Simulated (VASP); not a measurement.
# LiH: structure and properties in VASP, part 2 of 4

What structure does LiH take at this level, and what are its properties? The start is a cell from a database of measured crystal structures.

VASP 6.6.1; PBE; plane waves and PAW (Li_sv, H).

So far, gap on the k-mesh (eV): step 2 (relaxing cell and atoms (PBE)) 3.27; step 3 (k-mesh 10×10×10) 2.97. The relaxed cell has a = 3.995 Å (conventional setting).

The database entry behind the starting cell differs from later determinations by our own check (the deuteride, about 0.2 % short), so it need not match the best structure at ambient conditions.

### Step 4. Single point with fields (PBE)

The relaxed cell gets a fresh self-consistent run, on a basis set for its own volume, to fix the density and to check the remaining stress.

File INCAR:

```
SYSTEM = LiH
PREC = Accurate
ENCUT = 650
EDIFF = 1E-06
NELM = 100
ISMEAR = 0
SIGMA = 0.05
LREAL = .FALSE.
ALGO = Normal
GGA = PE
NBANDS = 8
LORBIT = 11
LWAVE = .FALSE.
LCHARG = .TRUE.
ISIF = 2
LELF = .TRUE.
LVHAR = .TRUE.
```

File POSCAR:

```
LiH
1.0
    0.0000000000      1.9975096674      1.9975096674
    1.9975096674      0.0000000000      1.9975096674
    1.9975096674      1.9975096674      0.0000000000
Li H
1 1
Direct
    0.0000000000      0.0000000000      0.0000000000
    0.5000000000      0.5000000000      0.5000000000
```

File KPOINTS:

```
Automatic mesh
0
Gamma
10 10 10
0 0 0
```

The projector-augmented-wave data sets are Li_sv and H (PBE family, release 64).

Run with:

```bash
$ mpirun -np 2 vasp_std
```

Output:

```text
[banner, memory and clock lines left out]
running    2 mpi-ranks, on    1 nodes
 distrk:  each k-point on    2 cores,    1 groups
 distr:  one band on    1 cores,    2 groups

 POSCAR found type information on POSCAR LiH
 POSCAR found :  2 types and       2 ions
 LDA part: xc-table for (Slater+PW92), standard interpolation
 POSCAR, INCAR and KPOINTS ok, starting setup
 FFT: planning ... GRIDC
 FFT: planning ... GRID_SOFT
 FFT: planning ... GRID
 WAVECAR not read
 entering main loop
       N       E                     dE             d eps       ncg     rms          rms(c)
[... 10 cycles as in an earlier step ...]
DAV:  11    -0.612684366813E+01    0.61977E-06   -0.20244E-07   704   0.211E-03
   1 F= -.61268437E+01 E0= -.61268437E+01  d E =-.877208E-24
```

The job ended after 4 s (2 MPI ranks of Intel Xeon Platinum 8375C at 2.90GHz (Ice Lake), shared host; peak memory 0.21 GiB).

OUTCAR, selected parts (step 4):

```text
The static configuration has the point symmetry O_h .

 Found     47 irreducible k-points:

   NELECT =       4.0000    total number of electrons

 E-fermi :   0.4765

  Total        0.0052649      0.0052649      0.0052649     -0.0000000     -0.0000000      0.0000000
  in kB        0.5291779      0.5291779      0.5291779     -0.0000000     -0.0000000      0.0000000
  external PRESSURE =       0.5291779 kB  Pullay stress =       0.0000000 kB

 POSITION                                       TOTAL-FORCE (eV/Angst)
 -----------------------------------------------------------------------------------
      0.00000      0.00000      0.00000        -0.000000     -0.000000     -0.000000
      1.99751      1.99751      1.99751         0.000000      0.000000      0.000000
 -----------------------------------------------------------------------------------
    total drift:                                0.000000     -0.000000     -0.000000

[... 18 parts as in an earlier step ...]
```

Numbers from this step:

* SCF cycles: 11

Valence electrons inside each PAW sphere by angular momentum. Sphere charges, by row:

| atom | s (e) | p (e) | d (e) | tot (e) |
| --- | --- | --- | --- | --- |
| Li1 | 2.022 | 0.061 | 0 | 2.082 |
| H2 | 0.545 | 0.002 | 0 | 0.547 |

ELF in the ac plane of the conventional cell at fractional y = 0.000, with atoms of Li and H within 0.2 Å of it. It is the smooth field of the valence electrons, not physical close to the nuclei.

Values, 14 rows by 14 columns, each cell a mean:
```
0.92 0.59 0.08 0.22 0.83 0.99 1.00 1.00 1.00 0.97 0.59 0.08 0.26 0.79
0.32 0.13 0.03 0.20 0.69 0.94 0.99 0.99 0.98 0.89 0.46 0.08 0.07 0.26
0.08 0.08 0.09 0.15 0.41 0.69 0.83 0.85 0.79 0.59 0.25 0.10 0.08 0.08
0.61 0.56 0.40 0.20 0.15 0.20 0.22 0.23 0.21 0.16 0.13 0.25 0.46 0.59
0.97 0.94 0.79 0.40 0.09 0.03 0.08 0.14 0.07 0.04 0.16 0.59 0.89 0.97
1.00 0.99 0.94 0.56 0.08 0.13 0.59 0.71 0.42 0.07 0.21 0.79 0.98 1.00
1.00 1.00 0.97 0.61 0.08 0.32 0.92 0.97 0.71 0.14 0.23 0.85 0.99 1.00
1.00 1.00 0.97 0.59 0.08 0.26 0.79 0.92 0.59 0.08 0.22 0.83 0.99 1.00
0.99 0.98 0.89 0.46 0.08 0.07 0.26 0.32 0.13 0.03 0.20 0.69 0.94 0.99
0.85 0.79 0.59 0.25 0.10 0.08 0.08 0.08 0.08 0.09 0.15 0.41 0.69 0.83
0.23 0.21 0.16 0.13 0.25 0.46 0.59 0.61 0.56 0.40 0.20 0.15 0.20 0.22
0.14 0.07 0.04 0.16 0.59 0.89 0.97 0.97 0.94 0.79 0.40 0.09 0.03 0.08
0.71 0.42 0.07 0.21 0.79 0.98 1.00 1.00 0.99 0.94 0.56 0.08 0.13 0.59
0.97 0.71 0.14 0.23 0.85 0.99 1.00 1.00 1.00 0.97 0.61 0.08 0.32 0.92
```
Columns run along a (4.0 Å), rows up along c (4.0 Å), edges of the conventional cell, whose origin can differ from the input's. Atoms in or near the plane, at fractional coordinates: Li at (0.00, 0.00), Li at (0.50, 0.50), H at (0.50, 0.00), H at (0.00, 0.50).

Valence density in the ac plane of the conventional cell at fractional y = 0.000, with atoms of Li and H within 0.2 Å of it. It is the smooth field of the valence electrons, not physical close to the nuclei.

Values in units of 1e0 e/Å³, 14 rows by 14 columns, each cell a mean:
```
5.8 2.3 0.3 0.1 0.2 0.4 0.9 1.1 0.7 0.3 0.1 0.1 0.7 3.9
1.1 0.4 0.1 0.1 0.1 0.3 0.4 0.5 0.3 0.2 0.1 0.1 0.2 0.7
0.1 0.1 0.1 0.1 0.1 0.1 0.2 0.2 0.2 0.1 0.1 0.1 0.1 0.1
0.2 0.1 0.1 0.1 0.1 0.1 0.1 0.1 0.1 0.1 0.1 0.1 0.1 0.1
0.3 0.3 0.2 0.1 0.1 0.1 0.3 0.4 0.2 0.1 0.1 0.1 0.2 0.3
0.8 0.5 0.3 0.1 0.1 0.4 2.3 3.5 1.3 0.2 0.1 0.2 0.3 0.7
1.5 0.8 0.3 0.2 0.1 1.1 5.8 8.8 3.5 0.4 0.1 0.2 0.5 1.1
1.1 0.7 0.3 0.1 0.1 0.7 3.9 5.8 2.3 0.3 0.1 0.2 0.4 0.9
0.5 0.3 0.2 0.1 0.1 0.2 0.7 1.1 0.4 0.1 0.1 0.1 0.3 0.4
0.2 0.2 0.1 0.1 0.1 0.1 0.1 0.1 0.1 0.1 0.1 0.1 0.1 0.2
0.1 0.1 0.1 0.1 0.1 0.1 0.1 0.2 0.1 0.1 0.1 0.1 0.1 0.1
0.4 0.2 0.1 0.1 0.1 0.2 0.3 0.3 0.3 0.2 0.1 0.1 0.1 0.3
3.5 1.3 0.2 0.1 0.2 0.3 0.7 0.8 0.5 0.3 0.1 0.1 0.4 2.3
8.8 3.5 0.4 0.1 0.2 0.5 1.1 1.5 0.8 0.3 0.2 0.1 1.1 5.8
```
Columns run along a (4.0 Å), rows up along c (4.0 Å), edges of the conventional cell, whose origin can differ from the input's. Atoms in or near the plane, at fractional coordinates: Li at (0.00, 0.00), Li at (0.50, 0.50), H at (0.50, 0.00), H at (0.00, 0.50).

Electrostatic potential energy in the ac plane of the conventional cell at fractional y = 0.000, with atoms of Li and H within 0.2 Å of it. With pseudopotentials it is smooth inside the atoms' cores, unlike the true potential.

Values in eV, 14 rows by 14 columns, each cell a mean:
```
-42 -26  -6   0   2  -1 -10 -16  -6   1   2  -2 -12 -36
-16  -8  -2   1   2   2  -1  -2   1   2   2   0  -4 -12
 -2  -1   0   2   3   2   2   2   2   3   3   1   0  -2
  1   2   2   3   2   1   0  -1   0   1   2   3   2   2
  1   2   3   2   0  -2  -6  -8  -4  -1   1   3   2   1
 -9  -3   2   2  -1  -8 -26 -33 -18  -4   0   2   1  -6
-22  -9   1   1  -2 -16 -42 -47 -33  -8  -1   2  -2 -16
-16  -6   1   2  -2 -12 -36 -42 -26  -6   0   2  -1 -10
 -2   1   2   2   0  -4 -12 -16  -8  -2   1   2   2  -1
  2   2   3   3   1   0  -2  -2  -1   0   2   3   2   2
 -1   0   1   2   3   2   2   1   2   2   3   2   1   0
 -8  -4  -1   1   3   2   1   1   2   3   2   0  -2  -6
-33 -18  -4   0   2   1  -6  -9  -3   2   2  -1  -8 -26
-47 -33  -8  -1   2  -2 -16 -22  -9   1   1  -2 -16 -42
```
Columns run along a (4.0 Å; values clipped at the 3rd and 97th percentile), rows up along c (4.0 Å), edges of the conventional cell, whose origin can differ from the input's. Atoms in or near the plane, at fractional coordinates: Li at (0.00, 0.00), Li at (0.50, 0.50), H at (0.50, 0.00), H at (0.00, 0.50).

In this run the pressure is 0.05 GPa, small enough to go on.

### Step 5. Band structure (PBE)

The mesh alone shows little of the dispersion and can miss band extrema, so KPOINTS_OPT adds a path through the symmetry points after the self-consistent cycle.

File INCAR:

```
SYSTEM = LiH
PREC = Accurate
ENCUT = 650
EDIFF = 1E-06
NELM = 100
ISMEAR = 0
SIGMA = 0.05
LREAL = .FALSE.
ALGO = Normal
GGA = PE
NBANDS = 14
LORBIT = 11
LWAVE = .FALSE.
LCHARG = .FALSE.
KPAR = 2
```

POSCAR is that of step 4.

KPOINTS is that of step 4.

File KPOINTS_OPT:

```
Line mode
16
Line-mode
Reciprocal
  0.00000000   0.00000000   0.00000000 GAMMA
  0.50000000   0.00000000   0.50000000 X

  0.50000000   0.00000000   0.50000000 X
  0.50000000   0.25000000   0.75000000 W

  0.50000000   0.25000000   0.75000000 W
  0.37500000   0.37500000   0.75000000 K

  0.37500000   0.37500000   0.75000000 K
  0.00000000   0.00000000   0.00000000 GAMMA

  0.00000000   0.00000000   0.00000000 GAMMA
  0.50000000   0.50000000   0.50000000 L

  0.50000000   0.50000000   0.50000000 L
  0.62500000   0.25000000   0.62500000 U

  0.62500000   0.25000000   0.62500000 U
  0.50000000   0.25000000   0.75000000 W

  0.50000000   0.25000000   0.75000000 W
  0.50000000   0.50000000   0.50000000 L

  0.50000000   0.50000000   0.50000000 L
  0.37500000   0.37500000   0.75000000 K

  0.62500000   0.25000000   0.62500000 U
  0.50000000   0.00000000   0.50000000 X
```

Run with:

```bash
$ mpirun -np 2 vasp_std
```

Output:

```text
[... set-up lines as in an earlier step ...]
 entering main loop
       N       E                     dE             d eps       ncg     rms          rms(c)
DAV:   1     0.313259483345E+01    0.31326E+01   -0.14804E+03  1316   0.297E+02
DAV:   2    -0.616043098193E+01   -0.92930E+01   -0.91822E+01  1784   0.649E+01
DAV:   3    -0.636942280216E+01   -0.20899E+00   -0.20867E+00  1672   0.782E+00
DAV:   4    -0.637069999257E+01   -0.12772E-02   -0.12772E-02  1538   0.563E-01
DAV:   5    -0.637070443316E+01   -0.44406E-05   -0.44406E-05  1700   0.322E-02    0.289E+00
DAV:   6    -0.618717604421E+01    0.18353E+00   -0.13621E-01  1610   0.779E-01    0.145E+00
DAV:   7    -0.612524345579E+01    0.61933E-01   -0.17177E-01  1714   0.993E-01    0.219E-01
DAV:   8    -0.612691641053E+01   -0.16730E-02   -0.33753E-03  1638   0.262E-01    0.431E-02
DAV:   9    -0.612684951933E+01    0.66891E-04   -0.13291E-04  1628   0.316E-02    0.450E-03
DAV:  10    -0.612684415420E+01    0.53651E-05   -0.50565E-06  1588   0.119E-02    0.242E-03
DAV:  11    -0.612684356967E+01    0.58453E-06   -0.18082E-07  1006   0.142E-03
   1 F= -.61268436E+01 E0= -.61268436E+01  d E =-.820291E-14
 Start KPOINTS_OPT (optional k-point list driver)
k-point batch [1-47\160]
       N       E                     dE             ncg
DAV:   1    -0.384704370642E+04   -0.12695E+05     1324
DAV:   2    -0.424817536745E+04   -0.40113E+03     1852
DAV:   3    -0.425511171549E+04   -0.69363E+01     1720
DAV:   4    -0.425513731452E+04   -0.25599E-01     1542
DAV:   5    -0.425513748117E+04   -0.16665E-03     1812
DAV:   6    -0.425513748234E+04   -0.11714E-05     1598
DAV:   7    -0.425513748235E+04   -0.95752E-08     1582
[...]
k-point batch [142-160\160]
       N       E                     dE             ncg
DAV:   1     0.466549642311E+04   -0.55307E+04      532
DAV:   2     0.450805865481E+04   -0.15744E+03      762
DAV:   3     0.450500556659E+04   -0.30531E+01      706
DAV:   4     0.450499415225E+04   -0.11414E-01      624
DAV:   5     0.450499411441E+04   -0.37843E-04      740
DAV:   6     0.450499411414E+04   -0.26727E-06      680
```

Elapsed: 11 s, on 2 MPI ranks; peak memory 0.26 GiB.

Parts of OUTCAR (step 5):

```text
   k-points           NKPTS =     47   k-points in BZ     NKDIM =     47   number of bands    NBANDS=     14

   NELECT =       4.0000    total number of electrons

 E-fermi :   0.3774

 k-point     1 :       0.0000    0.0000    0.0000
  band No.  band energies     occupation
      1     -44.1389      2.00000
      2      -5.3374      2.00000
      3      16.3518      0.00000
      4      18.1317      0.00000
      5      18.1317      0.00000
      6      18.1317      0.00000
      7      22.8662      0.00000
    ...

  Total        0.0051768      0.0051768      0.0051768     -0.0000000      0.0000000     -0.0000000
  in kB        0.5203265      0.5203265      0.5203265     -0.0000000      0.0000000     -0.0000000
  external PRESSURE =       0.5203265 kB  Pullay stress =       0.0000000 kB

 POSITION                                       TOTAL-FORCE (eV/Angst)
 -----------------------------------------------------------------------------------
      0.00000      0.00000      0.00000         0.000000      0.000000      0.000000
      1.99751      1.99751      1.99751         0.000000      0.000000      0.000000
 -----------------------------------------------------------------------------------
    total drift:                                0.000000     -0.000000     -0.000000

  FREE ENERGIE OF THE ION-ELECTRON SYSTEM (eV)
  ---------------------------------------------------
  free  energy   TOTEN  =        -6.1268435697 eV

  energy  without entropy=       -6.1268435697  energy(sigma->0) =       -6.12684357

[... 10 parts as in an earlier step ...]

[... 6 further parts left out ...]
```

Numbers from this step:

```yaml
bands: 14
fermi_energy: 0.3774 eV
pressure: 0.05203 GPa
least_gap_on_mesh_and_path: 2.972 eV
least_direct_gap_on_mesh_and_path: 2.972 eV
```

The electronic bands at the labelled points (eV, zero at the valence-band top; v1 is the highest filled band, c1 the lowest empty one):

| point | v1 | c1 | c2 |
| --- | --- | --- | --- |
| Γ | -5.47 | 16.21 | 17.99 |
| 0.47 of the way | -4.14 | 11.10 | 13.40 |
| X | 0.00 | 2.97 | 10.86 |
| 0.47 of the way | -0.11 | 3.48 | 8.31 |
| W | -0.24 | 5.28 | 5.28 |
| 0.47 of the way | -0.39 | 4.45 | 6.63 |
| K | -0.52 | 4.13 | 7.61 |
| 0.47 of the way | -3.64 | 9.57 | 9.73 |
| Γ | -5.47 | 16.21 | 17.99 |
| 0.47 of the way | -4.54 | 10.32 | 15.34 |
| L | -2.66 | 4.94 | 13.75 |
| 0.47 of the way | -2.04 | 5.04 | 10.09 |
| U | -0.52 | 4.13 | 7.61 |
| 0.47 of the way | -0.42 | 4.38 | 6.83 |
| W | -0.24 | 5.28 | 5.28 |
| 0.47 of the way | -1.62 | 5.12 | 8.51 |
| L | -2.66 | 4.94 | 13.75 |
| 0.53 of the way | -1.86 | 5.05 | 9.44 |
| K | -0.52 | 4.13 | 7.61 |
| jump to U | -0.52 | 4.13 | 7.61 |
| 0.47 of the way | -0.11 | 3.30 | 9.04 |
| X | 0.00 | 2.97 | 10.86 |

Of the projections kept (Li, H), the largest for each band there; the rest of the weight can lie on other orbitals:

| point | v1 | c1 | c2 |
| --- | --- | --- | --- |
| Γ | H 0.72 | H 0.81 | Li 0.94 |
| X | H 0.96 | Li 0.88 | Li 0.91 |
| W | H 0.94 | Li 0.89 | Li 0.89 |
| K | H 0.92 | Li 0.89 | Li 0.74 |
| Γ | H 0.72 | H 0.81 | Li 0.94 |
| L | H 0.84 | Li 0.85 | H 0.60 |

The electronic bands as a text plot (rows in eV, shown from -5.5 to 5.3 only):

```
    5.1 |             +   +              +++++    +++++++++++
    4.6 |            + + +                    +  +
    4.2 |       +   +   +                      ++            +
    3.7 |                                                     +
    3.3 |         ++                                           +
    2.8 |        +                                              +
    2.4 |
    1.9 |
    1.5 |
    1.0 |
    0.6 |
    0.1 |        ***                                           **
   -0.3 |           *****                      ****           *
   -0.8 |       *        *                    *    *         *
   -1.2 |                 *                         *       *
   -1.7 |                                    *       *     *
   -2.1 |      *           *                *         *
   -2.6 |                   *            ***           ****
   -3.0 |                               *
   -3.5 |     *              *         *
   -3.9 |    *
   -4.4 |   *                 *       *
   -4.8 |                      *     *
   -5.3 |***                    *****
         Γ       X    W  K        Γ      L     U  W     L   K|U X
```

The path finds the gap of the mesh within 0.02 eV, so the mesh comes close to both band edges.

### Step 6. Total and projected DOS (PBE)

Here the states are counted by energy and projected on the atoms. The mesh is finer than in the run before.

INCAR, as its differences from that of step 5:

```diff
@@ -5,3 +5,3 @@
 NELM = 100
-ISMEAR = 0
+ISMEAR = -5
 SIGMA = 0.05
@@ -15 +15,2 @@
 KPAR = 2
+NEDOS = 2001
```

POSCAR is that of step 5.

File KPOINTS:

```
Automatic mesh
0
Gamma
14 14 14
0 0 0
```

Run with:

```bash
$ mpirun -np 2 vasp_std
```

Output:

```text
[... set-up lines as in an earlier step ...]
 entering main loop
       N       E                     dE             d eps       ncg     rms          rms(c)
DAV:   1     0.271295398829E+01    0.27130E+01   -0.14765E+03  2912   0.298E+02
DAV:   2    -0.618440600657E+01   -0.88974E+01   -0.87848E+01  4008   0.638E+01
DAV:   3    -0.636995780269E+01   -0.18555E+00   -0.18541E+00  3594   0.743E+00
DAV:   4    -0.637073153134E+01   -0.77373E-03   -0.77371E-03  3410   0.457E-01
DAV:   5    -0.637073480096E+01   -0.32696E-05   -0.32696E-05  3650   0.276E-02    0.289E+00
DAV:   6    -0.618721408492E+01    0.18352E+00   -0.13606E-01  3632   0.779E-01    0.145E+00
DAV:   7    -0.612528511892E+01    0.61929E-01   -0.17145E-01  3802   0.993E-01    0.219E-01
DAV:   8    -0.612696071137E+01   -0.16756E-02   -0.34015E-03  3622   0.263E-01    0.429E-02
DAV:   9    -0.612689361749E+01    0.67094E-04   -0.13316E-04  3682   0.318E-02    0.460E-03
DAV:  10    -0.612688814940E+01    0.54681E-05   -0.50915E-06  3482   0.119E-02    0.245E-03
DAV:  11    -0.612688756269E+01    0.58671E-06   -0.18443E-07  2222   0.142E-03
   1 F= -.61268876E+01 E0= -.61268876E+01  d E =0.000000E+00
```

The job ended after 10 s (2 MPI ranks; peak memory 0.27 GiB).

From OUTCAR (step 6):

```text
   k-points           NKPTS =    104   k-points in BZ     NKDIM =    104   number of bands    NBANDS=     14

   NELECT =       4.0000    total number of electrons

 E-fermi :   0.1673

 k-point     1 :       0.0000    0.0000    0.0000
  band No.  band energies     occupation
      1     -44.1388      2.00000
      2      -5.3375      2.00000
      3      16.3517      0.00000
      4      18.1317      0.00000
      5      18.1317      0.00000
      6      18.1317      0.00000
      7      22.8661      0.00000
    ...

  Total        0.0050059      0.0050059      0.0050059      0.0000000      0.0000000     -0.0000000
  in kB        0.5031449      0.5031449      0.5031449      0.0000000      0.0000000     -0.0000000
  external PRESSURE =       0.5031449 kB  Pullay stress =       0.0000000 kB

 POSITION                                       TOTAL-FORCE (eV/Angst)
 -----------------------------------------------------------------------------------
      0.00000      0.00000      0.00000         0.000000     -0.000000      0.000000
      1.99751      1.99751      1.99751         0.000000      0.000000      0.000000
 -----------------------------------------------------------------------------------
    total drift:                                0.000000     -0.000000     -0.000000

  FREE ENERGIE OF THE ION-ELECTRON SYSTEM (eV)
  ---------------------------------------------------
  free  energy   TOTEN  =        -6.1268875627 eV

  energy  without entropy=       -6.1268875627  energy(sigma->0) =       -6.12688756

[... 7 parts as in an earlier step ...]

[... 9 further parts left out ...]
```

This step gave:

| Quantity | Value |
| --- | --- |
| irreducible k-points | 104 |
| Fermi energy | 0.1673 eV |
| pressure | 0.05031 GPa |

The density of states has structure finer than the step of the table below, so its rows give means over 1 eV, whole bins alone (the curve runs from -12.0 to 10.9 eV). Peaks (eV: height): total -2.5: 0.618, 5.1: 1.37; H s -2.5: 0.161; Li p -2.5: 0.0242, 5.1: 0.122, 10.0: 0.0619; Li s -4.0: 0.0134, 5.1: 0.0813; H p 5.1: 0.0304.

States under -12.0 eV and over 10.9 eV are left out. The density of states by energy, zero at the valence-band top; means over each step; values in states/eV/cell:

| energy (eV) | total | H s | Li p | Li s | H p |
| --- | --- | --- | --- | --- | --- |
| -7 | 0 | 0 | 0 | 0 | 0 |
| -6 | 8.4e-5 | 1.7e-5 | 0 | 8.4e-6 | 0 |
| -5 | 0.135 | 0.0283 | 0.00112 | 0.00880 | 0 |
| -4 | 0.280 | 0.0625 | 0.00565 | 0.0130 | 2.8e-4 |
| -3 | 0.461 | 0.114 | 0.0156 | 0.0112 | 4.5e-4 |
| -2 | 0.550 | 0.152 | 0.0215 | 0.00611 | 6.0e-4 |
| -1 | 0.451 | 0.145 | 0.0146 | 0.00288 | 4.1e-4 |
| 0 | 0.127 | 0.0458 | 0.00246 | 0.00107 | 5.8e-5 |
| 1 | 0 | 0 | 0 | 0 | 0 |
| 2 | 0 | 0 | 0 | 0 | 0 |
| 3 | 0.0217 | 4.8e-4 | 0.00313 | 0 | 4.3e-4 |
| 4 | 0.157 | 0.00470 | 0.0227 | 3.6e-4 | 0.00313 |
| 5 | 0.617 | 0.0131 | 0.0632 | 0.0283 | 0.0134 |
| 6 | 0.448 | 0.0177 | 0.0451 | 0.0213 | 0.00995 |
| 7 | 0.454 | 0.0258 | 0.0505 | 0.0185 | 0.0102 |
| 8 | 0.505 | 0.0341 | 0.0600 | 0.0198 | 0.0116 |
| 9 | 0.443 | 0.0344 | 0.0610 | 0.0141 | 0.0104 |
| 10 | 0.383 | 0.0338 | 0.0606 | 0.00998 | 0.00914 |

The gap on this mesh is 2.97 eV. In the top eV of the valence band the largest shares in the PAW spheres are H s 35 %. The rest lies in smaller channels or between the spheres.

(Continued in part 3 of 4.)

[Lines on the potential files, build, host, timing and source positions are cut from VASP's logs without a mark.]

[Logs are printed without paths, hosts, clocks, repeated set-up lines and the standing remarks that a program may print on its own settings, such as how far it seeks lower states.]

[Hosts, paths, dates, database ids (printed as entryN), source tags and the programs' standing remarks are cut or masked in the printed files.]

[A measured line is paired with the nearest computed mode of its activity, which favours agreement.]

[In band tables of VASP the shares of atoms and orbitals are scaled to a sum of 1 inside the atoms' spheres.]
